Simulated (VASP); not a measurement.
# Zr3Ag (P4/mmm) in VASP: electric field gradients with PBE

Aim: the electric field gradients of Zr3Ag with PBE.

Program: VASP 6.6.1. These are calculated values, not measurements. Logs are shortened: lines on timing, memory, paths and dates and some standing lists are left out, and cuts for length are marked.

## 1. Starting point

It takes space group P4/mmm (No. 123, tetragonal). Conventional cell: a = 4.566 Å, b = 4.566 Å, c = 3.986 Å, α = 90.00°, β = 90.00°, γ = 90.00°. Zr (site symmetry 4/mmm) has 8 Zr at 3.03 Å and 4 Ag at 3.23 Å as nearest neighbours. Zr (site symmetry mmm) is surrounded by 8 Zr at 3.03 to 3.23 Å and 4 Ag at 3.03 Å. Around Ag (site symmetry 4/mmm) lie 12 Zr at 3.03 to 3.23 Å.

## 2. Electric field gradients, PBE

Input file INCAR:

```
ALGO = Fast ; EDIFF = 1E-8
ENCUT = 520 ; GGA = PE
ISIF = 2 ; ISMEAR = -1
LASPH = T ; LCHARG = F
LEFG = T ; LREAL = F
LWAVE = F ; NBANDS = 32
NELM = 100 ; PREC = Accurate
SIGMA = 0.08
```

Input file KPOINTS:

```
k-points
0
Gamma
  9 9 10
```

Input file POSCAR:

```
Zr3Ag
1.0
    4.5660000000      0.0000000000      0.0000000000
    0.0000000000      4.5660000000      0.0000000000
    0.0000000000      0.0000000000      3.9860000000
Zr Ag
3 1
Direct
    0.5000000000      0.5000000000      0.0000000000
    0.0000000000      0.5000000000      0.5000000000
    0.5000000000      0.0000000000      0.5000000000
    0.0000000000      0.0000000000      0.0000000000
```

Potentials or basis: VASP PAW PBE potentials, release 64 (Zr_sv, Ag).

Run with:

```
> cat potpaw_PBE.64/Zr_sv/POTCAR potpaw_PBE.64/Ag/POTCAR > POTCAR
> mpirun -np 1 vasp_std > vasp.out
```

OUTCAR:

```text
EDIFF = 1E-8
   ENCUT = 520
   GGA = PE
   ISIF = 2
   ISMEAR = -1
   LASPH = T
   LREAL = F
   NELM = 100
   PREC = Accurate

 ion  position               nearest neighbor table
   1  0.500  0.500  0.000-   2 3.03   3 3.03   2 3.03   3 3.03   3 3.03   3 3.03   2 3.03   2 3.03
                             4 3.23   4 3.23   4 3.23   4 3.23
   2  0.000  0.500  0.500-   1 3.03   4 3.03   1 3.03   4 3.03   4 3.03   4 3.03   1 3.03   1 3.03
                             3 3.23   3 3.23   3 3.23   3 3.23
   3  0.500  0.000  0.500-   1 3.03   4 3.03   1 3.03   4 3.03   1 3.03   1 3.03   4 3.03   4 3.03
                             2 3.23   2 3.23   2 3.23   2 3.23
   4  0.000  0.000  0.000-   2 3.03   3 3.03   2 3.03   3 3.03   2 3.03   2 3.03   3 3.03   3 3.03
                             1 3.23   1 3.23   1 3.23   1 3.23

  LATTYP: Found a simple tetragonal cell.
 ALAT       =     4.5660000000
 C/A-ratio  =     0.8729741568

  Lattice vectors:

 A1 = (   4.5660000000,   0.0000000000,   0.0000000000)
 A2 = (   0.0000000000,   4.5660000000,   0.0000000000)
 A3 = (   0.0000000000,   0.0000000000,   3.9860000000)

Analysis of symmetry for initial positions (statically):
=====================================================================
 Subroutine PRICEL returns:
 Original cell was already a primitive cell.

 Routine SETGRP: Setting up the symmetry group for a
 simple tetragonal supercell.

 Subroutine GETGRP returns: Found 16 space group operations
 (whereof 16 operations were pure point group operations)
 out of a pool of 16 trial point group operations.

The static configuration has the point symmetry D_4h.

Analysis of symmetry for dynamics (positions and initial velocities):
=====================================================================
 Subroutine PRICEL returns:
 Original cell was already a primitive cell.

 Routine SETGRP: Setting up the symmetry group for a
 simple tetragonal supercell.

 Subroutine GETGRP returns: Found 16 space group operations
 (whereof 16 operations were pure point group operations)
 out of a pool of 16 trial point group operations.

The dynamic configuration has the point symmetry D_4h.

 Subroutine INISYM returns: Found 16 space group operations
 (whereof 16 operations are pure point group operations),
 and found     1 'primitive' translations

----------------------------------------------------------------------------------------

                                     Primitive cell

  volume of cell :      83.1015

  direct lattice vectors                    reciprocal lattice vectors
     4.566000000  0.000000000  0.000000000     0.219010074  0.000000000  0.000000000
     0.000000000  4.566000000  0.000000000     0.000000000  0.219010074  0.000000000
     0.000000000  0.000000000  3.986000000     0.000000000  0.000000000  0.250878073

  length of vectors
     4.566000000  4.566000000  3.986000000     0.219010074  0.219010074  0.250878073

  position of ions in fractional coordinates (direct lattice)
     0.500000000  0.500000000  0.000000000
     0.000000000  0.500000000  0.500000000
     0.500000000  0.000000000  0.500000000
     0.000000000  0.000000000  0.000000000

  ion indices of the primitive-cell ions
   primitive index   ion index
                 1           1
                 2           2
                 3           3
                 4           4

----------------------------------------------------------------------------------------

 KPOINTS: k-points

Automatic generation of k-mesh.
 Grid dimensions read from file:
 generate k-points for:    9    9   10

 Generating k-lattice:

  Cartesian coordinates                     Fractional coordinates (reciprocal lattice)
     0.024334453  0.000000000  0.000000000     0.111111111  0.000000000  0.000000000
     0.000000000  0.024334453  0.000000000     0.000000000  0.111111111  0.000000000
     0.000000000  0.000000000  0.025087807     0.000000000  0.000000000  0.100000000

  Length of vectors
     0.024334453  0.024334453  0.025087807
[... 46 lines left out ...]
   ISTART =      0    job   : 0-new  1-cont  2-samecut
   ICHARG =      2    charge: 1-file 2-atom 10-const
   ISPIN  =      1    spin polarized calculation?
   LNONCOLLINEAR =      F non collinear calculations
   LSORBIT =      F    spin-orbit coupling
   LASPH  =      T    aspherical Exc in radial PAW
   ENCUT  =  520.0 eV  38.22 Ry    6.18 a.u.   8.49  8.49  7.41*2*pi/ulx,y,z
   NELM   =    100;   NELMIN=  2; NELMDL= -5     # of ELM steps
   EDIFF  = 0.1E-07   stopping-criterion for ELM
   LREAL  =      F    real-space projection
   EDIFFG = 0.1E-06   stopping-criterion for IOM
   NSW    =      0    number of steps for IOM
   IBRION =     -1    ionic relax: 0-MD 1-quasi-New 2-CG
   NFREE  =      0    steps in history (QN), initial steepest desc. (CG)
   ISIF   =      2    stress and relaxation
   ISYM   =      2    0-nonsym 1-usesym 2-fastsym
   POTIM  = 0.5000    time-step for ionic-motion
   TEBEG  =    0.0;   TEEND  =   0.0 temperature during run
   PSTRESS=    0.0 pullay stress
   NELECT =      47.0000    total number of electrons
   NUPDOWN=      -1.0000    fix difference up-down
   EMIN   =  10.00;   EMAX   =-10.00  energy-range for DOS
   EFERMI =   0.00;   METHOD = LEGACY
   ISMEAR =    -1;   SIGMA  =   0.08  broadening in eV -4-tet -1-fermi 0-gaus
   EFERMI_NEDOS =   21; number of points for ismear=-14 and -15
   IALGO  =     68    algorithm
   IMIX   =      4    mixing-type and parameters
     AMIX     =   0.40;   BMIX     =  1.00
     AMIX_MAG =   1.60;   BMIX_MAG =  1.00
  volume/ion in A,a.u.               =      20.78       140.20
  Fermi-wavevector in a.u.,A,eV,Ry     =   1.353852  2.558409 24.938313  1.832914
  Thomas-Fermi vector in A             =   2.481072
   LORBIT       =      0    0 simple, 1 ext, 2 COOP (PROOUT), +10 PAW based schemes
   GGA     = PE    functional components
   LHFCALC =     F    Hartree Fock is set to
   AEXX    =    0.0000 exact exchange contribution
   IVDW    =     0    specifies the selected vdW correction
   LEPSILON=     F    determine dielectric tensor
   LRPA    =     F    only Hartree local field effects (RPA)
 non-spin polarized calculation
 RMM-DIIS sequential band-by-band and
  energy-cutoff  :      520.00
  volume of cell :       83.10
 maximum number of plane-waves:      2259
 NGX is ok and might be reduce to    36
   NGX = 17   NGY = 17   NGZ = 15

 number of electron      46.9999996 magnetization

 Free energy of the ion-electron system (eV)
  ---------------------------------------------------
  ext. energy  EPLUGINS =         0.00000000
  ---------------------------------------------------
  free energy    TOTEN  =       -28.13236672 eV

  energy without entropy =      -28.01146188  energy(sigma->0) =      -28.07191430

 E-fermi :   9.2291     XC(G=0): -11.5189

 val. band max:        9.2219638561   @ k =   0.3333   0.3333   0.1000
 cond. band min:       9.2459446737   @ k =   0.3333   0.3333   0.0000
 fundamental gap:      0.0239808176
 Fermi energy:         9.2290579802

 k-point     1 :       0.0000    0.0000    0.0000
  band No.  band energies     occupation
      1     -39.3479      2.00000
      2     -39.2152      2.00000
      3     -38.9583      2.00000
      4     -17.7647      2.00000
      5     -17.7647      2.00000
      6     -17.6531      2.00000
[... 829 lines left out ...]
     31      12.6065      0.00000
     32      12.9687      0.00000

 [... further k-points ...]

------------------------ aborting loop because EDIFF is reached ----------------------------------------

  FORCE on cell =-STRESS in cart. coord.  units (eV):
  Direction    XX          YY          ZZ          XY          YZ          ZX
  --------------------------------------------------------------------------------------
  -------------------------------------------------------------------------------------
  Total        1.2103484      1.2103484      2.4694591      0.0000000     -0.0000000      0.0000000
  in kB       23.3352195     23.3352195     47.6105617      0.0000000     -0.0000000      0.0000000
  external PRESSURE =      31.4270002 kB  Pullay stress =       0.0000000 kB

 VOLUME and BASIS-vectors are now :
 -----------------------------------------------------------------------------
  energy-cutoff  :      520.00
  volume of cell :       83.10
      direct lattice vectors                 reciprocal lattice vectors
     4.566000000  0.000000000  0.000000000     0.219010074  0.000000000  0.000000000
     0.000000000  4.566000000  0.000000000     0.000000000  0.219010074  0.000000000
     0.000000000  0.000000000  3.986000000     0.000000000  0.000000000  0.250878073

 POSITION                                       TOTAL-FORCE (eV/Angst)
 -----------------------------------------------------------------------------------
      2.28300      2.28300      0.00000         0.000000      0.000000      0.000000
      0.00000      2.28300      1.99300         0.000000      0.000000      0.000000
      2.28300      0.00000      1.99300         0.000000      0.000000      0.000000
      0.00000      0.00000      0.00000         0.000000      0.000000      0.000000
 -----------------------------------------------------------------------------------
    total drift:                                0.000000      0.000000      0.000000

  FREE ENERGIE OF THE ION-ELECTRON SYSTEM (eV)
  ---------------------------------------------------
  free  energy   TOTEN  =       -28.1323667233 eV

  energy  without entropy=      -28.0114618802  energy(sigma->0) =      -28.07191430

 Electric field gradients (V/A^2)
---------------------------------------------------------------------
 ion       V_xx      V_yy      V_zz      V_xy      V_xz      V_yz
---------------------------------------------------------------------
   1       4.616     4.616    -9.232    -0.000     0.000    -0.000
   2      37.986   -16.241   -21.745    -0.000     0.000    -0.000
   3     -16.241    37.986   -21.745    -0.000    -0.000    -0.000
   4      -6.184    -6.184    12.368    -0.000     0.000     0.000
---------------------------------------------------------------------

 Electric field gradients after diagonalization (V/A^2)
 (convention: |V_zz| > |V_xx| > |V_yy|)
----------------------------------------------------------------------
 ion       V_xx      V_yy      V_zz     asymmetry (V_yy - V_xx)/ V_zz
----------------------------------------------------------------------
   1       4.616     4.616    -9.232       0.000
   2     -21.745   -16.241    37.986       0.145
   3     -21.745   -16.241    37.986       0.145
   4      -6.184    -6.184    12.368       0.000
----------------------------------------------------------------------

           NMR quadrupolar parameters

 Cq : quadrupolar parameter    Cq=e*Q*V_zz/h
 eta: asymmetry parameters     (V_yy - V_xx)/ V_zz
 Q  : nuclear electric quadrupole moment in mb (millibarn)
----------------------------------------------------------------------
 ion       Cq(MHz)       eta       Q (mb)
----------------------------------------------------------------------
   1      -0.022       0.000       1.000
   2       0.092       0.145       1.000
   3       0.092       0.145       1.000
   4       0.030       0.000       1.000
----------------------------------------------------------------------
```

Wall time 3.5 min (1 thread of Intel Xeon 6975P-C (Granite Rapids), shared host); peak memory 0.33 GiB.

What came out:

| Quantity | Value |
| --- | --- |
| Free energy | -28.1324 eV |
| Pressure | 3.1 GPa |
| Band gap on the k mesh | none (metal or under the smearing width) |

Stress tensor (GPa, compression positive):
```
2.33 0.00 0.00
0.00 2.33 0.00
0.00 0.00 4.76
```

Electric field gradients, principal values (V/Å²):
| atom | Vxx | Vyy | Vzz |
| --- | --- | --- | --- |
| 1 Zr | 4.616 | 4.616 | -9.232 |
| 2 Zr | -16.241 | -21.745 | 37.986 |
| 3 Zr | -16.241 | -21.745 | 37.986 |
| 4 Ag | -6.184 | -6.184 | 12.368 |
